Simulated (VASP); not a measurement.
A run of VASP 6.6.1:

Contents of INCAR:

```
SYSTEM = BaSn5
PREC = Accurate ; ENCUT = 600
EDIFF = 1E-6 ; ISMEAR = 1
SIGMA = 0.1 ; LREAL = .False.
LASPH = .True. ; NELM = 80
ALGO = Normal ; ISIF = 3
LWAVE = .False. ; LCHARG = .False.
GGA = PS ; IBRION = 2
NSW = 90 ; EDIFFG = -0.01
KPAR = 4
```

The input KPOINTS:

```
regular mesh
0
Gamma
  9 9 5
  0 0 0
```

The input POSCAR:

```
BaSn5
1.0
    5.3873463238      0.0000000000      0.0000000000
   -2.6936731619      4.6655787754      0.0000000000
    0.0000000000      0.0000000000      7.3130572600
Ba Sn
1 5
Direct
    0.0000000000      0.0000000000      0.5000000000
    0.6666666700      0.3333333300      0.7959949600
    0.0000000000      0.0000000000      0.0000000000
    0.6666666700      0.3333333300      0.2040050400
    0.3333333300      0.6666666700      0.2040050400
    0.3333333300      0.6666666700      0.7959949600
```

Potentials or basis: VASP PAW PBE potentials, release 64 (Ba_sv, Sn_d).

Launch:

```sh
$ cat potpaw_PBE.64/Ba_sv/POTCAR potpaw_PBE.64/Sn_d/POTCAR > POTCAR
$ mpirun -np 4 vasp_std > vasp.out
```

Hardware: 4 MPI ranks on AMD EPYC 9R45 96-Core Processor (Zen 5), with other jobs on the host.

Estimate the wall time of this run.

It took 5.5 min on 4 MPI ranks on AMD EPYC 9R45 96-Core Processor (Zen 5) (shared host), peak memory 0.56 GiB a rank. Counts: scf iterations 73, k points 36, ion steps 9.
